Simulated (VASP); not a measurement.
# NbB2: single point with PBEsol

The system is NbB2.

```
Nb B
1.0
     3.09434    0.00000    0.00000
    -1.54717    2.67978    0.00000
     0.00000    0.00000    3.29160
Nb B
1 2
Direct
  0.00000 0.00000 0.00000
  0.33333 0.66667 0.50000
  0.66667 0.33333 0.50000
```

```yaml
Program: VASP 6.6.1
Task: single point
Functional: PBEsol
Potentials_or_basis: VASP PAW PBE potentials, release 64 (Nb_sv, B)
Cutoff: 520 eV
k_mesh: 15 × 15 × 12
Occupations: gaussian, width 0.1 eV
Spin: no spin polarisation
```

```yaml
Pressure: -0.2 GPa
```

Stress tensor (GPa, compression positive):
```
-0.07  0.00  0.00
 0.00 -0.07  0.00
 0.00  0.00 -0.35
```

Levels at points of the mesh, in eV from the Fermi level:
| k point | band 6 | band 7 | band 8 | band 9 | band 10 | band 11 | band 12 | band 13 |
| --- | --- | --- | --- | --- | --- | --- | --- | --- |
| (0.00, 0.00, 0.00) | -4.42 | -4.42 | -4.37 | -3.13 | 1.27 | 1.27 | 3.22 | 3.22 |
| (0.00, 0.00, 0.50) | -8.69 | -2.02 | -2.02 | -1.86 | -1.86 | -1.21 | -1.21 | 0.73 |

It took 94 s on 1 thread of Intel Xeon 8259CL, on a shared host, peak memory 0.2 GiB.

Caveat: the PAW data sets were made with another functional, which shifts forces and pressure a little.
